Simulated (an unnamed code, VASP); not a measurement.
**Cross-check of InCl between VASP and the unnamed code**

Wanted: the spread between two codes on one cell, functional and k mesh.

Main program and level: unnamed code; plane waves, with VASP 6.6.1 beside it; single point at LDA.

## (1) The structure

Symmetry: Cmcm, No. 63, orthorhombic system. Conventional cell: a = 4.327 Å, b = 12.215 Å, c = 4.434 Å, α = 90.00°, β = 90.00°, γ = 90.00°. Nearest to In lie 5 Cl at 2.82 to 3.16 Å. Nearest to Cl lie 5 In at 2.82 to 3.16 Å. Farther neighbours and most contacts between anions are not listed.

## (2) the unnamed code: single point, LDA

The unnamed code runs on its default PAW (the set named soft_2) files.

With cell and atoms fixed, the geometry can't cause a difference; cores, projectors, grids and the points listed under the comparison can.

File input.yaml:

```yaml
crystal:
  lattice:
    - [2.1634359869, -6.1076366535, 0.0]
    - [2.1634359869, 6.1076366535, 0.0]
    - [0.0, 0.0, 4.43369647]
  atoms:
    - { symbol: In, position: [0.60969874, 0.39030126, 0.25] }
    - { symbol: In, position: [0.39030126, 0.60969874, 0.75] }
    - { symbol: Cl, position: [0.1595731, 0.8404269, 0.75] }
    - { symbol: Cl, position: [0.8404269, 0.1595731, 0.25] }
hamiltonian:
  xc: lda
  pseudopotentials: { kind: paw }
kpoints:
  mp_grid: { grid: [5, 5, 4] }
scf:
  occupations: { method: gaussian, width: 0.01 }
  n_extra_bands: 5
output:
  forces: true
  stress: true
  eigenvalues: true
```

On the command line:

```sh
$ dft run input.yaml --threads 2 --pin off --max-ram 4608MiB --backend cpu --events-out ev --progress --plain --runs-dir out
```

Numbers of over 12 decimals in the logs are rounded to 6 here.

The log of the run:

```text
scf.n_extra_bands = 5 over 20 filled bands (N_el = 40.0): the run solves 25 bands
Engine: dft, aarch64-unknown-linux-gnu
Pseudopotentials: kind: paw
Pseudopotential: In, paw, valence charge 13, recommended cutoff 420 eV (normal), In.paw
Pseudopotential: Cl, paw, valence charge 7, recommended cutoff 420 eV (normal), Cl.paw
Functional definition: SPW92
  exchange = slater_x
  correlation = pw_c
Crystal: 4 atoms, lattice volume = 117.169 Å³
Basis set: ecut = 420 eV, 2269 PW (Γ)
Bands: 25, of which v1, the nominal top of the filled ones, is band 20 counted from 1 (19 counted from 0)
Symmetry: 8 space group operations
Space group: Cmcm (ITA 63), of the structure as read, at distance tolerance 4.9e-5 Å
k-points: 27 of 100
Non-local potential: In, projectors of the file, l = 0: 2, l = 1: 2, l = 2: 2, l = 3: 2
Non-local potential: Cl, projectors of the file, l = 0: 2, l = 1: 2, l = 2: 2
PAW form: soft (Blöchl's): semilocal exchange-correlation on the pseudo side does not see the compensation charge
PAW frozen core: In, regenerated for the run's functional, and the local potential with it (the file was generated under x = pbe(κ = 0.804, μ = 0.219515), c = pbe(β = 0.066725))
PAW frozen core: Cl, regenerated for the run's functional, and the local potential with it (the file was generated under x = pbe(κ = 0.804, μ = 0.219515), c = pbe(β = 0.066725))
PAW one-centre angular grid: In, 590 points (default); XC on 64 Gauss nodes
PAW one-centre angular grid: Cl, 110 points (default); XC on 64 Gauss nodes
Initial density: superposition of atomic densities (neutral atoms: chi_scale 0, normalization atom), corrected by the library's trained network
Initial wavefunctions: pseudopotential atomic-orbital guess
Functional: x = slater, c = lda
SCF iter   1: F=—  HF=-13005.420884 eV  |F-HF|=—  |Δ(HF+E_count)|=         —  Δρ=6.88e-3  dr2=6.54e-2  ethr=1.77e-3  ⟨swp⟩=7.1  Hψ=3114  notcnv=0
preconditioner: auto → Resta (q_TF=auto, 2.281 Å⁻¹)  ε∞=3.7  [insulator: Δε(μ)=1.304 eV  Ē_g=13.125 eV  σ=0.010 eV  W_gap=1.00  n_scr=26 (ndim 8)  ℏωp=21.7 eV  f_vac=0.019  D(μ)=0.00/eV (n_scr^D=0)  ε∞_Penn≈3.7]
SCF iter   2: F=—  HF=-13005.397539 eV  |F-HF|=—  |Δ(HF+E_count)|=   2.33e-2  Δρ=2.91e-3  dr2=9.27e-3  ethr=1.64e-4  ⟨swp⟩=2.8  Hψ=1359  notcnv=0  defer=27
SCF iter   3: F=—  HF=-13005.394533 eV  |F-HF|=—  |Δ(HF+E_count)|=   3.01e-3  Δρ=7.35e-4  dr2=5.74e-4  ethr=2.32e-5  ⟨swp⟩=2.6  Hψ=1236  notcnv=0  defer=27
SCF iter   4: F=—  HF=-13005.394399 eV  |F-HF|=—  |Δ(HF+E_count)|=   1.34e-4  Δρ=1.89e-4  dr2=5.12e-5  ethr=1.43e-6  ⟨swp⟩=3.0  Hψ=1170  notcnv=0  defer=27
SCF iter   5: F=—  HF=-13005.394394 eV  |F-HF|=—  |Δ(HF+E_count)|=   5.07e-6  Δρ=4.90e-5  dr2=3.59e-6  ethr=1.28e-7  ⟨swp⟩=2.9  Hψ=1187  notcnv=0  defer=27
SCF iter   6: F=—  HF=-13005.394395 eV  |F-HF|=—  |Δ(HF+E_count)|=   1.07e-6  Δρ=9.99e-6  dr2=1.43e-7  ethr=8.98e-9  ⟨swp⟩=2.7  Hψ=1157  notcnv=0  defer=27
SCF iter   7: F=-13005.394395 eV  HF=-13005.394395 eV  |F-HF|=4.92e-9  |Δ(HF+E_count)|=   8.82e-9  Δρ=2.76e-6  dr2=9.72e-9  ethr=2.50e-10  ⟨swp⟩=8.6  Hψ=2726  notcnv=0
SCF 1 converged in 7 iterations: F = -13005.394395 eV  dr2 = 9.72e-9
  greatest PAW one-centre occupation: 0.984 electrons in one spin orbital (limit 2), on the In atom at site 1 (counted from 0), in its partial waves of l = 2
SCF converged after 7 iterations
Free energy (F): -13005.394395 eV
Harris-Foulkes:  -13005.394395 eV  (|F-HF|=4.92e-9)
Internal energy: -13005.394395 eV  (E = F + TS)
E sigma→0 (E₀):  -13005.394395 eV
Fermi energy:    5.420775 eV
--- Per-component energies (eV) ---
  E_band       = -189.826483
  E_kinetic    = 798.512124
  E_local      = -3054.039620  (includes V_loc(G=0)·N_el)
  E_nonlocal   = 799.016875
  E_hartree    = 1147.996758
  E_xc         = -638.383877
  E_vxc        = -443.559516  (∫ρ·V_xc dr)
  E_paw        = -9270.680343  (= ΣΔE_a)
  E_vpaw       = -585.753599  (= ΣTr[D̂ρ^β])
  E_aug_tail   = 0.000250  (compensation charges beyond the density's cutoff)
  E_ewald      = -2788.766618
  E_core_change = 0.950056  (= ΣΔE_core)
  E_smearing   = -0.000000  (= −TS)
  E_closure    = 0.000000  (closes the sum)
  Σ components = -13005.394395   (vs F -13005.394395, Δ=0.00e0)
--- Forces (eV/Å), atoms counted from 1 ---
  atom   1  In    -0.00000000    -0.15675453     0.00000000
  atom   2  In     0.00000000     0.15675453     0.00000000
  atom   3  Cl    -0.00000000     0.02308223     0.00000000
  atom   4  Cl     0.00000000    -0.02308223     0.00000000
  max |Σ_I F_I| component: 3.12e-17 eV/Å
--- Stress (GPa, compression-positive) ---
       -2.691723      -0.000000       0.000000
       -0.000000      -2.431598      -0.000000
        0.000000      -0.000000      -2.798522
  P = ⅓ Tr σ = -2.6406 GPa (-26.406 kbar)
--- Band table (eV; the first three rows and the last of 27) ---
  k-point 0: bands = [... 16 lower, 1.5287, 2.0922, 2.1711, 3.9445, 8.3620, 9.0828, 9.1216, 9.7803, ... 1 higher]
  k-point 1: bands = [... 16 lower, 1.7266, 2.1577, 2.8827, 4.0369, 7.4530, 8.6810, 8.8259, 8.8465, ... 1 higher]
  k-point 2: bands = [... 16 lower, 2.0813, 2.0813, 3.7976, 3.7976, 7.1262, 7.1262, 8.6786, 8.6786, ... 1 higher]
  k-point 26: bands = [... 16 lower, 2.0793, 2.0793, 3.8432, 3.8432, 6.7250, 6.7250, 8.9677, 8.9677, ... 1 higher]
```

It took 3 s on 2 threads of Arm Neoverse V2, shared host; peak memory 0.38 GiB; 5.2 s of CPU time.

In the SCF lines HF is the Harris–Foulkes energy and dr2 the Hartree energy of the density residual, in eV; the loop may stop once dr2 is under the threshold and the program's other checks hold. Hψ counts applications of the Hamiltonian.

The run ends at a pressure of -2.64 GPa, with forces up to 0.16 eV/Å.

## (3) VASP: single point, LDA

The same cell, functional (in two slightly different forms), mesh and smearing now go to VASP, with its own data sets and cutoff.

Lines of VASP's logs that name or quote its potential files are left out.

File INCAR:

```
SYSTEM = InCl
PREC = Accurate
ENCUT = 400
EDIFF = 1E-07
NELM = 100
ISMEAR = 0
SIGMA = 0.01
LREAL = .FALSE.
ALGO = Normal
GGA = CA
NBANDS = 26
LORBIT = 11
LWAVE = .FALSE.
LCHARG = .FALSE.
KPAR = 2
```

File POSCAR:

```
InCl
1.0
    2.1634359869     -6.1076366535      0.0000000000
    2.1634359869      6.1076366535      0.0000000000
    0.0000000000      0.0000000000      4.4336964700
In Cl
2 2
Direct
    0.6096987400      0.3903012600      0.2500000000
    0.3903012600      0.6096987400      0.7500000000
    0.1595731000      0.8404269000      0.7500000000
    0.8404269000      0.1595731000      0.2500000000
```

File KPOINTS:

```
Automatic mesh
0
Gamma
5 5 4
0 0 0
```

The projector-augmented-wave data sets are In_d and Cl (PBE family, release 64).

On the command line:

```sh
$ mpirun -np 2 vasp_std
```

The log of the run:

```text
[banner, memory and clock lines left out]
running    2 mpi-ranks, on    1 nodes
 distrk:  each k-point on    1 cores,    2 groups
 distr:  one band on    1 cores,    1 groups

 POSCAR found type information on POSCAR InCl
 POSCAR found :  2 types and       4 ions
|                                                                             |
|               ----> ADVICE to this user running VASP <----                  |
|                                                                             |
|     You enforced a specific xc type in the INCAR file but a different       |
|     [... a line on the potential file left out ...]
|     I HOPE YOU KNOW WHAT YOU ARE DOING!                                     |
|                                                                             |

 LDA part: xc-table for (Slater(with rela. corr.)+CA(PZ))
 , standard interpolation
 POSCAR, INCAR and KPOINTS ok, starting setup
 FFT: planning ... GRIDC
 FFT: planning ... GRID_SOFT
 FFT: planning ... GRID
 WAVECAR not read
 entering main loop
       N       E                     dE             d eps       ncg     rms          rms(c)
DAV:   1     0.346385892358E+03    0.34639E+03   -0.16493E+04  1420   0.145E+03
DAV:   2     0.334841680188E+02   -0.31290E+03   -0.30591E+03  1454   0.367E+02
DAV:   3    -0.124408522882E+02   -0.45925E+02   -0.45114E+02  1862   0.150E+02
DAV:   4    -0.144302939112E+02   -0.19894E+01   -0.19831E+01  1692   0.333E+01
DAV:   5    -0.144983929277E+02   -0.68099E-01   -0.68079E-01  1928   0.584E+00    0.603E+00
DAV:   6    -0.140730754761E+02    0.42532E+00   -0.93152E-01  2152   0.877E+00    0.326E+00
DAV:   7    -0.140563325975E+02    0.16743E-01   -0.26989E-01  1748   0.367E+00    0.121E+00
DAV:   8    -0.140540344281E+02    0.22982E-02   -0.27892E-02  1994   0.139E+00    0.525E-01
DAV:   9    -0.140536493602E+02    0.38507E-03   -0.27304E-03  1880   0.457E-01    0.145E-01
DAV:  10    -0.140537263263E+02   -0.76966E-04   -0.51389E-04  1952   0.130E-01    0.126E-01
DAV:  11    -0.140537350690E+02   -0.87428E-05   -0.39182E-05  1868   0.762E-02    0.187E-02
DAV:  12    -0.140537337501E+02    0.13189E-05   -0.17055E-05  2010   0.280E-02    0.110E-02
DAV:  13    -0.140537337857E+02   -0.35529E-07   -0.21240E-06  1702   0.119E-02    0.785E-03
DAV:  14    -0.140537337627E+02    0.22964E-07   -0.26052E-07  1212   0.356E-03
   1 F= -.14053734E+02 E0= -.14053734E+02  d E =-.139435E-55
```

From OUTCAR (step 3):

```text
ion  position               nearest neighbor table
   1  0.610  0.390  0.250-   4 2.82   3 3.16   3 3.16   3 3.16   3 3.16   2 3.48   2 3.48
   2  0.390  0.610  0.750-   3 2.82   4 3.16   4 3.16   4 3.16   4 3.16   1 3.48   1 3.48
   3  0.160  0.840  0.750-   2 2.82   1 3.16   1 3.16   1 3.16   1 3.16
   4  0.840  0.160  0.250-   1 2.82   2 3.16   2 3.16   2 3.16   2 3.16

  LATTYP: Found a base centered orthorhombic cell.
 ALAT       =     4.3268719738
 B/A-ratio  =     2.8231187289
 C/A-ratio  =     1.0246886196

 Subroutine GETGRP returns: Found  8 space group operations
 (whereof  4 operations were pure point group operations)

The static configuration has the point symmetry C_2h.
 The point group associated with its full space group is D_2h.

 Found     27 irreducible k-points:

   k-points           NKPTS =     27   k-points in BZ     NKDIM =     27   number of bands    NBANDS=     26

   dimension x,y,z NGX =    42 NGY =   42 NGZ =   30
   dimension x,y,z NGXF=    84 NGYF=   84 NGZF=   60

   ENCUT  =  400.0 eV  29.40 Ry    5.42 a.u.  10.57 10.57  7.23*2*pi/ulx,y,z

   NELECT =      40.0000    total number of electrons

 k-points in reciprocal lattice and weights: Automatic mesh
   0.00000000  0.00000000  0.00000000       0.010
   0.20000000  0.00000000  0.00000000       0.040
   0.40000000 -0.00000000  0.00000000       0.040
   0.20000000  0.20000000  0.00000000       0.020
   0.40000000  0.20000000  0.00000000       0.040
  -0.40000000  0.20000000  0.00000000       0.040
  -0.20000000  0.20000000  0.00000000       0.020
   0.40000000  0.40000000  0.00000000       0.020
  -0.40000000  0.40000000  0.00000000       0.020
[...]
0.40000000  0.40000000  0.50000000       0.020
  -0.40000000  0.40000000  0.50000000       0.020

 average (electrostatic) potential at core
       1 -97.0471       2 -97.0471       3 -92.2154       4 -92.2154

 E-fermi :   3.1482

 k-point     1 :       0.0000    0.0000    0.0000
  band No.  band energies     occupation
    ...
     16      -0.4693      2.00000
     17      -0.2066      2.00000
     18       0.3591      2.00000
     19       0.4380      2.00000
     20       2.2332      2.00000
     21       6.6369      0.00000
     22       7.3613      0.00000
     23       7.3995      0.00000
     24       8.0693      0.00000
     25       9.1738      0.00000
    ...

 k-point     2 :       0.2000    0.0000    0.0000
  band No.  band energies     occupation
    ...
     16      -0.2910      2.00000
     17       0.1149      2.00000
     18       0.4567      2.00000
     19       1.0804      2.00000
     20       2.4018      2.00000
     21       5.4638      0.00000
     22       6.9569      0.00000
     23       7.3774      0.00000
     24       7.5828      0.00000
     25       8.5140      0.00000
    ...

 k-point     3 :       0.4000   -0.0000    0.0000
  band No.  band energies     occupation
    ...
     16       0.1054      2.00000
     17       0.2580      2.00000
     18       0.4066      2.00000
     19       1.6167      2.00000
     20       2.9321      2.00000
     21       4.7387      0.00000
     22       5.9033      0.00000
     23       6.1880      0.00000
     24       6.8368      0.00000
     25       7.8230      0.00000
    ...

  Total       -1.9528277     -1.7509419     -2.0366563      0.0000000      0.0000000      0.0000000
  in kB      -26.7030777    -23.9424789    -27.8493540      0.0000000      0.0000000      0.0000000
  external PRESSURE =     -26.1649702 kB  Pullay stress =       0.0000000 kB

  energy-cutoff  :      400.00
  volume of cell :      117.17
      direct lattice vectors                 reciprocal lattice vectors
     2.163435987 -6.107636654  0.000000000     0.231113841 -0.081864726  0.000000000
     2.163435987  6.107636654  0.000000000     0.231113841  0.081864726  0.000000000
     0.000000000  0.000000000  4.433696470     0.000000000  0.000000000  0.225545435

 POSITION                                       TOTAL-FORCE (eV/Angst)
 -----------------------------------------------------------------------------------
      2.16344     -1.34000      1.10842         0.000000     -0.138974     -0.000000
      2.16344      1.34000      3.32527         0.000000      0.138974      0.000000
      2.16344      4.15841      3.32527         0.000000      0.028019      0.000000
      2.16344     -4.15841      1.10842         0.000000     -0.028019      0.000000
 -----------------------------------------------------------------------------------
    total drift:                                0.000000      0.000000      0.000000

  FREE ENERGIE OF THE ION-ELECTRON SYSTEM (eV)
  ---------------------------------------------------
  free  energy   TOTEN  =       -14.0537337627 eV

  energy  without entropy=      -14.0537337627  energy(sigma->0) =      -14.05373376

 total charge
# of ion       s       p       d       tot
------------------------------------------
    1        1.156   0.204   9.857  11.218
    2        1.156   0.204   9.857  11.218
    3        1.590   3.429   0.000   5.019
    4        1.590   3.429   0.000   5.019
--------------------------------------------------
tot          5.493   7.267  19.714  32.474

[... 3 further parts left out ...]
```

The run ends at a pressure of -2.62 GPa, with forces up to 0.14 eV/Å.

## (4) Differences

Known differences besides the PAW data sets themselves: the two LDA forms differ slightly; the cutoff is 420 eV in the unnamed code and 400 eV in VASP; the unnamed code makes its cores anew for this functional, VASP keeps those of its PBE data sets. Total energies have different zeros and are not compared.

Compared:

| quantity | unnamed code | VASP | difference |
| --- | --- | --- | --- |
| pressure (GPa) | -2.64 | -2.62 | -0.02 |
| gap on the k mesh (eV) | 1.359 | 1.333 | +0.026 |

Forces (eV/Å; atoms numbered as in POSCAR):

| atom | unnamed code x, y, z | VASP x, y, z |
| --- | --- | --- |
| In1 | 0.000, -0.157, 0.000 | 0.000, -0.139, 0.000 |
| In2 | 0.000, 0.157, 0.000 | 0.000, 0.139, 0.000 |
| Cl3 | 0.000, 0.023, 0.000 | 0.000, 0.028, 0.000 |
| Cl4 | 0.000, -0.023, 0.000 | 0.000, -0.028, 0.000 |

The forces differ by 7.5 meV/Å r.m.s., which is 13.0 % of the r.m.s. force of 0.06 eV/Å (both taken over all components). The unnamed code's pressure holds a Pulay correction of 0.01 GPa; VASP's holds none.

## (5) What moves the difference

An all-electron run, which needs no data sets, serves as referee.

| run | r.m.s. force difference (meV/Å) |
| --- | --- |
| as above | 7.5 |
| unnamed code's all-electron LAPW method | 7.3 |

The further unnamed-code run took 17 s on 2 threads of Arm Neoverse V2, shared host.

## (6) Outcome

```yaml
r_m_s_force_difference_single_point_lda: 7.5 meV/Å
```

The r.m.s. force difference is 7.5 meV/Å (single point, LDA), within the 12 meV/Å picked in this series as the mark of a large difference. For single point, LDA: no further run halves the r.m.s. force difference; only the unnamed code's side was varied. The all-electron run, which needs no data set, lies 7.3 meV/Å from VASP, against 7.5 for the unnamed code's PAW result. Differences of this kind measure data sets and numerical settings, not the functional's error against experiment.

[Lines on the potential files, build, host, timing and source positions are cut from VASP's logs without a mark.]

[Logs are printed without paths, hosts, clocks, repeated set-up lines and the standing remarks that a program may print on its own settings, such as how far it seeks lower states.]

[Hosts, paths, dates, database ids (printed as entryN), source tags and the programs' standing remarks are cut or masked in the printed files.]
